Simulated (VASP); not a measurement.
# HgPd (P4/mmm) in VASP: notebook

Runs on HgPd. Level: PBEsol. Tasks: single point, relaxation of shape and atoms at fixed volume.

All numbers are computed with VASP 6.6.1; they aren't measurements. Logs are shortened: lines on timing, memory, paths and dates and some standing lists are left out, and cuts for length are marked.

## Step 1: The structure

The structure is tetragonal, space group P4/mmm (No. 123). Conventional cell: a = 3.010 Å, b = 3.010 Å, c = 3.742 Å, α = 90.00°, β = 90.00°, γ = 90.00°. Hg (site symmetry 4/mmm) has 8 Pd at 2.83 Å and 4 Hg at 3.01 Å as nearest neighbours. Around Pd (site symmetry 4/mmm) lie 8 Hg at 2.83 Å and 4 Pd at 3.01 Å.

## Step 2: Single point, PBEsol

File INCAR:

```
PREC = Accurate ; ENCUT = 520
EDIFF = 1E-6 ; ISMEAR = 0
SIGMA = 0.1 ; LREAL = False
LASPH = True ; NELM = 100
ALGO = Fast ; ISIF = 2
LWAVE = False ; LCHARG = True
GGA = PS ; LELF = True
LVHAR = True ; NBANDS = 18
```

File KPOINTS:

```
Automatic mesh
0
Gamma
  14 14 12
```

File POSCAR:

```
HgPd
1.0
    3.0095324372      0.0000000000      0.0000000000
    0.0000000000      3.0095324372      0.0000000000
    0.0000000000      0.0000000000      3.7422062605
Hg Pd
1 1
Direct
    0.0000000000      0.0000000000      0.0000000000
    0.5000000000      0.5000000000      0.5000000000
```

Potentials or basis: VASP PAW PBE potentials, release 64 (Hg, Pd).

Run with:

```bash
$ cat potpaw_PBE.64/Hg/POTCAR potpaw_PBE.64/Pd/POTCAR > POTCAR
$ mpirun -np 1 vasp_std > vasp.out
```

OUTCAR:

```text
PREC = Accurate
   ENCUT = 520
   EDIFF = 1E-6
   ISMEAR = 0
   LREAL = False
   LASPH = True
   NELM = 100
   ISIF = 2
   GGA = PS

 ion  position               nearest neighbor table
   1  0.000  0.000  0.000-   2 2.83   2 2.83   2 2.83   2 2.83   2 2.83   2 2.83   2 2.83   2 2.83

   2  0.500  0.500  0.500-   1 2.83   1 2.83   1 2.83   1 2.83   1 2.83   1 2.83   1 2.83   1 2.83

  LATTYP: Found a simple tetragonal cell.
 ALAT       =     3.0095324372
 C/A-ratio  =     1.2434510472

  Lattice vectors:

 A1 = (   3.0095324372,   0.0000000000,   0.0000000000)
 A2 = (   0.0000000000,   3.0095324372,   0.0000000000)
 A3 = (   0.0000000000,   0.0000000000,   3.7422062605)

Analysis of symmetry for initial positions (statically):
=====================================================================
 Subroutine PRICEL returns:
 Original cell was already a primitive cell.

 Routine SETGRP: Setting up the symmetry group for a
 simple tetragonal supercell.

 Subroutine GETGRP returns: Found 16 space group operations
 (whereof 16 operations were pure point group operations)
 out of a pool of 16 trial point group operations.

The static configuration has the point symmetry D_4h.

Analysis of symmetry for dynamics (positions and initial velocities):
=====================================================================
 Subroutine PRICEL returns:
 Original cell was already a primitive cell.

 Routine SETGRP: Setting up the symmetry group for a
 simple tetragonal supercell.

 Subroutine GETGRP returns: Found 16 space group operations
 (whereof 16 operations were pure point group operations)
 out of a pool of 16 trial point group operations.

The dynamic configuration has the point symmetry D_4h.

 Subroutine INISYM returns: Found 16 space group operations
 (whereof 16 operations are pure point group operations),
 and found     1 'primitive' translations

----------------------------------------------------------------------------------------

                                     Primitive cell

  volume of cell :      33.8942

  direct lattice vectors                    reciprocal lattice vectors
     3.009532437  0.000000000  0.000000000     0.332277528  0.000000000  0.000000000
     0.000000000  3.009532437  0.000000000     0.000000000  0.332277528  0.000000000
     0.000000000  0.000000000  3.742206261     0.000000000  0.000000000  0.267222042

  length of vectors
     3.009532437  3.009532437  3.742206261     0.332277528  0.332277528  0.267222042

  position of ions in fractional coordinates (direct lattice)
     0.000000000  0.000000000  0.000000000
     0.500000000  0.500000000  0.500000000

  ion indices of the primitive-cell ions
   primitive index   ion index
                 1           1
                 2           2

----------------------------------------------------------------------------------------

 KPOINTS: Automatic mesh

Automatic generation of k-mesh.
 Grid dimensions read from file:
 generate k-points for:   14   14   12

 Generating k-lattice:

  Cartesian coordinates                     Fractional coordinates (reciprocal lattice)
     0.023734109  0.000000000  0.000000000     0.071428571  0.000000000  0.000000000
     0.000000000  0.023734109  0.000000000     0.000000000  0.071428571  0.000000000
     0.000000000  0.000000000  0.022268504     0.000000000  0.000000000  0.083333333

  Length of vectors
     0.023734109  0.023734109  0.022268504

  Shift w.r.t. Gamma in fractional coordinates (k-lattice)
     0.000000000  0.000000000  0.000000000

 Subroutine IBZKPT returns following result:
 ===========================================

 Found    252 irreducible k-points:

 Following reciprocal coordinates:
            Coordinates               Weight
  0.000000  0.000000  0.000000      1.000000
  0.071429  0.000000  0.000000      4.000000
  0.142857  0.000000  0.000000      4.000000
  0.214286  0.000000  0.000000      4.000000
  0.285714  0.000000  0.000000      4.000000
  0.357143  0.000000  0.000000      4.000000
[... 16 lines left out ...]
[... 40 lines left out ...]

 number of electron      21.9999999 magnetization

 Free energy of the ion-electron system (eV)
  ---------------------------------------------------
  ext. energy  EPLUGINS =         0.00000000
  ---------------------------------------------------
  free energy    TOTEN  =        -6.98533021 eV

  energy without entropy =       -6.98296624  energy(sigma->0) =       -6.98414823

 E-fermi :   6.7811     XC(G=0): -12.7328

 val. band max:        6.7436643731   @ k =   0.5000   0.5000   0.0000
 cond. band min:       6.7881627267   @ k =   0.4286   0.0714   0.4167
 fundamental gap:      0.0444983536
 Fermi energy:         6.7811487793

 k-point     1 :       0.0000    0.0000    0.0000
  band No.  band energies     occupation
      1      -3.0307      2.00000
      2      -1.8210      2.00000
      3      -1.4943      2.00000
      4      -0.1847      2.00000
      5      -0.1847      2.00000
      6       0.3336      2.00000
[... 10 lines left out ...]
     17      22.3453      0.00000
     18      23.3171      0.00000

 k-point     2 :       0.0714    0.0000    0.0000
  band No.  band energies     occupation
      1      -2.9245      2.00000
      2      -1.7722      2.00000
      3      -1.4560      2.00000
      4      -0.2208      2.00000
      5      -0.1689      2.00000
      6       0.3008      2.00000
[... 10 lines left out ...]
     17      22.4381      0.00000
     18      23.6243      0.00000

 k-point     3 :       0.1429    0.0000    0.0000
  band No.  band energies     occupation
      1      -2.6250      2.00000
      2      -1.6240      2.00000
      3      -1.3389      2.00000
      4      -0.3207      2.00000
      5      -0.1240      2.00000
      6       0.2101      2.00000
[... 10 lines left out ...]
     17      22.6272      0.00000
     18      23.5769      0.00000

 k-point     4 :       0.2143    0.0000    0.0000
  band No.  band energies     occupation
      1      -2.2141      2.00000
      2      -1.3629      2.00000
      3      -1.1209      2.00000
      4      -0.4619      2.00000
      5      -0.0573      2.00000
      6       0.0821      2.00000
[... 375 lines left out ...]
      4      -0.6237      2.00000
      5      -0.3197      2.00000
      6      -0.0420      2.00000
[... 10 lines left out ...]
     17      22.4245      0.00000
     18      23.2384      0.00000

 k-point    23 :       0.2857    0.2143    0.0000
  band No.  band energies     occupation
      1      -1.1836      2.00000
      2      -0.9381      2.00000
      3      -0.7618      2.00000
      4      -0.6977      2.00000
      5      -0.4146      2.00000
      6       0.2612      2.00000
[... 10 lines left out ...]
     17      21.1038      0.00000
     18      21.9029      0.00000

 k-point    24 :       0.3571    0.2143    0.0000
  band No.  band energies     occupation
      1      -1.1252      2.00000
      2      -0.9010      2.00000
      3      -0.8651      2.00000
      4      -0.5932      2.00000
      5      -0.4800      2.00000
      6       1.0575      2.00000
[... 10 lines left out ...]
     17      19.9379      0.00000
     18      20.4548      0.00000

 [... further k-points ...]
[... 5 lines left out ...]
  --------------------------------------------------------------------------------------
  -------------------------------------------------------------------------------------
  Total        0.1946931      0.1946931      0.2197033      0.0000000     -0.0000000      0.0000000
  in kB        9.2031246      9.2031246     10.3853579      0.0000000     -0.0000000      0.0000000
  external PRESSURE =       9.5972024 kB  Pullay stress =       0.0000000 kB

 VOLUME and BASIS-vectors are now :
 -----------------------------------------------------------------------------
  energy-cutoff  :      520.00
  volume of cell :       33.89
      direct lattice vectors                 reciprocal lattice vectors
     3.009532437  0.000000000  0.000000000     0.332277528  0.000000000  0.000000000
     0.000000000  3.009532437  0.000000000     0.000000000  0.332277528  0.000000000
     0.000000000  0.000000000  3.742206261     0.000000000  0.000000000  0.267222042

 POSITION                                       TOTAL-FORCE (eV/Angst)
 -----------------------------------------------------------------------------------
      0.00000      0.00000      0.00000         0.000000      0.000000      0.000000
      1.50477      1.50477      1.87110         0.000000      0.000000      0.000000
 -----------------------------------------------------------------------------------
    total drift:                                0.000000      0.000000     -0.000000

  FREE ENERGIE OF THE ION-ELECTRON SYSTEM (eV)
  ---------------------------------------------------
  free  energy   TOTEN  =        -6.9853302144 eV

  energy  without entropy=       -6.9829662385  energy(sigma->0) =       -6.98414823
```

It took 35 s on 1 thread of Intel Xeon 6975P-C (Granite Rapids), shared host; peak memory 0.27 GiB.

Results:

```
Free energy            : -6.9853 eV
Pressure               : 1.0 GPa
Band gap on the k mesh : none (metal or under the smearing width)
```

Stress tensor (GPa, compression positive):
```
0.92 0.00 0.00
0.00 0.92 0.00
0.00 0.00 1.04
```

Levels at points of the mesh, in eV from the Fermi level:
| k point | band 8 | band 9 | band 10 | band 11 | band 12 | band 13 | band 14 | band 15 |
| --- | --- | --- | --- | --- | --- | --- | --- | --- |
| (0.00, 0.00, 0.00) | -2.75 | -1.50 | -1.50 | -1.33 | 2.38 | 8.16 | 8.35 | 8.35 |
| (0.50, 0.00, 0.00) | -3.54 | -3.47 | -2.41 | -1.94 | 0.28 | 9.68 | 10.01 | 10.88 |
| (0.50, 0.50, 0.00) | -1.67 | -1.67 | -0.77 | -0.04 | -0.04 | 3.26 | 6.48 | 10.12 |
| (0.00, 0.00, 0.50) | -3.82 | -2.35 | -2.35 | -1.96 | -1.49 | 12.93 | 12.93 | 14.28 |
| (0.50, 0.00, 0.50) | -1.69 | -1.59 | -1.48 | -1.34 | -0.88 | 1.95 | 4.46 | 13.77 |
| (0.50, 0.50, 0.50) | -4.07 | -1.70 | -0.77 | 1.65 | 5.40 | 5.40 | 6.40 | 6.40 |

Caveat: the PAW data sets were made with another functional, which shifts forces and pressure a little.

## Step 3: Single point, PBEsol

This run uses another cell than the first one, of 17.46 Å³/atom, 1.030 times its volume.

File INCAR:

```
SYSTEM = HgPd
  PREC = Accurate
  ENCUT = 520
  EDIFF = 1E-7
  ISMEAR = 0
  SIGMA = 0.1
  LREAL = .FALSE.
  LASPH = .TRUE.
  NELM = 100
  ALGO = Fast
  ISIF = 2
  LWAVE = .FALSE.
  LCHARG = .FALSE.
  GGA = PS
  NBANDS = 18
```

File KPOINTS:

```
regular mesh
0
G
  14 14 12
  0 0 0
```

File POSCAR:

```
HgPd
1.0
    3.0393317261      0.0000000000      0.0000000000
    0.0000000000      3.0393317261      0.0000000000
    0.0000000000      0.0000000000      3.7792602174
Hg Pd
1 1
Direct
    0.0000000000      0.0000000000      0.0000000000
    0.5000000000      0.5000000000      0.5000000000
```

Potentials or basis: VASP PAW PBE potentials, release 64 (Hg, Pd).

Run with:

```bash
$ cat potpaw_PBE.64/Hg/POTCAR potpaw_PBE.64/Pd/POTCAR > POTCAR
$ mpirun -np 1 vasp_std > vasp.out
```

Wall time 39 s (1 thread of Intel Xeon 6975P-C (Granite Rapids), shared host); peak memory 0.27 GiB.

It converged, with:

```yaml
Free_energy: -6.9790 eV
Pressure: -3.1 GPa
Band_gap_on_the_k_mesh: none (metal or under the smearing width)
```

Stress tensor (GPa, compression positive):
```
-3.16  0.00  0.00
 0.00 -3.16  0.00
 0.00  0.00 -3.04
```

Levels at points of the mesh, in eV from the Fermi level:
```
           k point  band 8  band 9  band 10  band 11  band 12  band 13  band 14  band 15
(0.00, 0.00, 0.00)   -2.68   -1.47    -1.47    -1.30     2.40     7.87     8.25     8.25
(0.50, 0.00, 0.00)   -3.39   -3.31    -2.32    -1.86     0.27     9.47     9.77    10.64
(0.50, 0.50, 0.00)   -1.65   -1.65    -0.76     0.04     0.04     3.06     6.26     9.96
(0.00, 0.00, 0.50)   -3.66   -2.25    -2.25    -1.88    -1.44    12.66    12.66    14.04
(0.50, 0.00, 0.50)   -1.65   -1.47    -1.46    -1.31    -0.78     1.81     4.29    13.71
(0.50, 0.50, 0.50)   -3.90   -1.64    -0.75     1.51     5.29     5.29     6.28     6.28
```

Caveat: the PAW data sets were made with another functional, which shifts forces and pressure a little. Spin-orbit coupling is left out, which matters for the levels of Hg.

## Step 4: Single point, PBEsol

This run uses another cell than the first one, of 17.96 Å³/atom, 1.060 times its volume.

File INCAR:

```
SYSTEM = HgPd
ALGO = Fast
EDIFF = 1E-6
ENCUT = 520
GGA = PS
ISIF = 2
ISMEAR = 0
LASPH = .TRUE.
LCHARG = .FALSE.
LREAL = .FALSE.
LWAVE = .FALSE.
NBANDS = 18
NELM = 100
PREC = Accurate
SIGMA = 0.1
```

File KPOINTS:

```
k-points
0
G
  14 14 12
  0 0 0
```

File POSCAR:

```
HgPd
1.0
    3.0685578625      0.0000000000      0.0000000000
    0.0000000000      3.0685578625      0.0000000000
    0.0000000000      0.0000000000      3.8156014873
Hg Pd
1 1
Direct
    0.0000000000      0.0000000000      0.0000000000
    0.5000000000      0.5000000000      0.5000000000
```

Run with:

```bash
$ cat potpaw_PBE.64/Hg/POTCAR potpaw_PBE.64/Pd/POTCAR > POTCAR
$ mpirun -np 1 vasp_std > vasp.out
```

It took 34 s on 1 thread of Intel Xeon 6975P-C (Granite Rapids), shared host; peak memory 0.28 GiB.

The run converged. Its results:

```yaml
Free_energy: -6.9489 eV
Pressure: -6.5 GPa
Band_gap_on_the_k_mesh: none (metal or under the smearing width)
```

Stress tensor (GPa, compression positive):
```
-6.56  0.00  0.00
 0.00 -6.56  0.00
 0.00  0.00 -6.47
```

Levels at points of the mesh, in eV from the Fermi level:
```csv
k point,band 9,band 10,band 11,band 12,band 13,band 14
"(0.00, 0.00, 0.00)",-1.43,-1.43,-1.26,2.42,7.59,8.15
"(0.50, 0.00, 0.00)",-3.17,-2.22,-1.79,0.25,9.27,9.55
"(0.50, 0.50, 0.00)",-1.63,-0.74,0.11,0.11,2.87,6.06
"(0.00, 0.00, 0.50)",-2.16,-2.16,-1.80,-1.39,12.40,12.40
"(0.50, 0.00, 0.50)",-1.42,-1.36,-1.28,-0.68,1.68,4.13
"(0.50, 0.50, 0.50)",-1.58,-0.74,1.38,5.19,5.19,6.17
```

Caveat: the PAW data sets were made with another functional, which shifts forces and pressure a little.

## Step 5: Single point, PBEsol

This run uses another cell than the first one, of 18.64 Å³/atom, 1.100 times its volume.

File INCAR:

```
SYSTEM = HgPd
PREC = Accurate
ENCUT = 520
EDIFF = 1E-6
ISMEAR = 0
SIGMA = 0.1
LREAL = .False.
LASPH = .True.
NELM = 80
ALGO = Fast
ISIF = 2
LWAVE = .False.
LCHARG = .False.
GGA = PS
NBANDS = 18
```

File KPOINTS:

```
regular mesh
0
Gamma
  14 14 12
  0 0 0
```

File POSCAR:

```
HgPd
1.0
    3.1066804918      0.0000000000      0.0000000000
    0.0000000000      3.1066804918      0.0000000000
    0.0000000000      0.0000000000      3.8630051106
Hg Pd
1 1
Direct
    0.0000000000      0.0000000000      0.0000000000
    0.5000000000      0.5000000000      0.5000000000
```

Run with:

```bash
$ cat potpaw_PBE.64/Hg/POTCAR potpaw_PBE.64/Pd/POTCAR > POTCAR
$ mpirun -np 1 vasp_std > vasp.out
```

It took 35 s on 1 thread of Intel Xeon 6975P-C (Granite Rapids), shared host; peak memory 0.28 GiB.

The run converged. Its results:

| Quantity | Value |
| --- | --- |
| Free energy | -6.8793 eV |
| Pressure | -10.0 GPa |
| Band gap on the k mesh | none (metal or under the smearing width) |

Levels at points of the mesh, in eV from the Fermi level:
| k point | band 7 | band 8 | band 9 | band 10 | band 11 | band 12 | band 13 | band 14 | band 15 | band 16 |
| --- | --- | --- | --- | --- | --- | --- | --- | --- | --- | --- |
| (0.00, 0.00, 0.00) | -3.00 | -2.50 | -1.39 | -1.39 | -1.21 | 2.44 | 7.25 | 8.03 | 8.03 | 14.07 |
| (0.50, 0.00, 0.00) | -3.54 | -3.08 | -2.99 | -2.10 | -1.70 | 0.24 | 9.03 | 9.28 | 10.14 | 10.33 |
| (0.50, 0.50, 0.00) | -1.60 | -1.60 | -1.60 | -0.72 | 0.21 | 0.21 | 2.65 | 5.82 | 9.60 | 10.50 |
| (0.00, 0.00, 0.50) | -4.90 | -3.31 | -2.05 | -2.05 | -1.71 | -1.33 | 12.09 | 12.09 | 13.49 | 13.66 |
| (0.50, 0.00, 0.50) | -2.70 | -1.56 | -1.38 | -1.23 | -1.21 | -0.56 | 1.53 | 3.94 | 13.55 | 13.92 |
| (0.50, 0.50, 0.50) | -3.54 | -3.54 | -1.50 | -0.72 | 1.22 | 5.06 | 5.06 | 6.03 | 6.03 | 6.56 |

Caveat: the PAW data sets were made with another functional, which shifts forces and pressure a little. The run has no spin-orbit coupling, so splittings on Hg are missing.

## Step 6: Relaxation of shape and atoms at fixed volume, PBEsol

This run uses another cell than the first one, of 14.91 Å³/atom, 0.880 times its volume.

File INCAR:

```
PREC = Accurate
ENCUT = 600
EDIFF = 1E-7
ISMEAR = 0
SIGMA = 0.1
LREAL = False
LASPH = True
NELM = 100
ALGO = Fast
ISIF = 4
LWAVE = False
LCHARG = False
GGA = PS
IBRION = 2
NSW = 50
EDIFFG = -0.01
```

File KPOINTS:

```
Automatic mesh
0
Gamma
  14 14 12
```

File POSCAR:

```
HgPd
1.0
    2.8839866960      0.0000000000      0.0000000000
    0.0000000000      2.8839866960      0.0000000000
    0.0000000000      0.0000000000      3.5860962772
Hg Pd
1 1
Direct
    0.0000000000      0.0000000000      0.0000000000
    0.5000000000      0.5000000000      0.5000000000
```

Potentials or basis: VASP PAW PBE potentials, release 64 (Hg, Pd).

Run with:

```bash
$ cat potpaw_PBE.64/Hg/POTCAR potpaw_PBE.64/Pd/POTCAR > POTCAR
$ mpirun -np 1 vasp_std > vasp.out
```

It took 73 s on 1 thread of Intel Xeon 6975P-C (Granite Rapids), shared host; peak memory 0.28 GiB.

Results (log left out):

| Quantity | Value |
| --- | --- |
| Free energy | -6.6481 eV |
| Energy gained by relaxing | 0.0 meV/atom |
| Ionic steps | 3 |
| Pressure after relaxing | 29.1 GPa |
| Band gap on the k mesh | none (metal or under the smearing width) |

Final structure:
```xyz
2
Lattice="2.8793 0.0000 0.0000 0.0000 2.8793 0.0000 0.0000 0.0000 3.5977" Properties=species:S:1:pos:R:3 pbc="T T T"
Hg    0.0000    0.0000    0.0000
Pd    1.4397    1.4397    1.7989
```

Levels at points of the mesh, in eV from the Fermi level:
```tsv
k point	band 8	band 9	band 10	band 11	band 12	band 13	band 14	band 15
(0.00, 0.00, 0.00)	-3.10	-1.60	-1.60	-1.47	2.25	8.87	8.87	9.46
(0.50, 0.00, 0.00)	-4.20	-3.53	-2.87	-2.28	0.42	10.56	11.10	11.96
(0.50, 0.50, 0.00)	-1.71	-1.71	-0.80	-0.35	-0.35	4.25	7.56	10.81
(0.00, 0.00, 0.50)	-4.63	-2.77	-2.77	-2.35	-1.70	14.17	14.17	15.27
(0.50, 0.00, 0.50)	-2.14	-1.84	-1.59	-1.47	-1.33	2.62	5.32	13.98
(0.50, 0.50, 0.50)	-4.87	-2.00	-0.79	2.32	5.91	5.91	7.00	7.00
```

Caveat: the pressure on the cell as given is tens of GPa; the PAW data sets were made with another functional, which shifts forces and pressure a little.

## Step 7: Overview

| task | cell | cutoff (eV) | gap on the mesh (eV) | pressure (GPa) |
| --- | --- | --- | --- | --- |
| single point | P4/mmm, 16.95 Å³/atom | 520 | none | 1.0 |
| single point | P4/mmm, 17.46 Å³/atom | 520 | none | -3.1 |
| single point | P4/mmm, 17.96 Å³/atom | 520 | none | -6.5 |
| single point | P4/mmm, 18.64 Å³/atom | 520 | none | -10.0 |
| relaxation of shape and atoms at fixed volume | relaxed at fixed volume | 600 | none | 29.1 |

Alike in all rows: level PBEsol; potentials or basis VASP PAW PBE potentials, release 64 (Hg, Pd); no spin polarisation; k mesh 14 × 14 × 12; smearing gaussian 0.1 eV.

Every run on the cell as given and a fine mesh finds a metal.

Caveats: the PAW data sets were made with another functional, which shifts forces and pressure a little; the pressure on the cell as given is tens of GPa (some runs).

Total energies depend on the potentials used, so only differences within one code and one set of settings carry meaning.
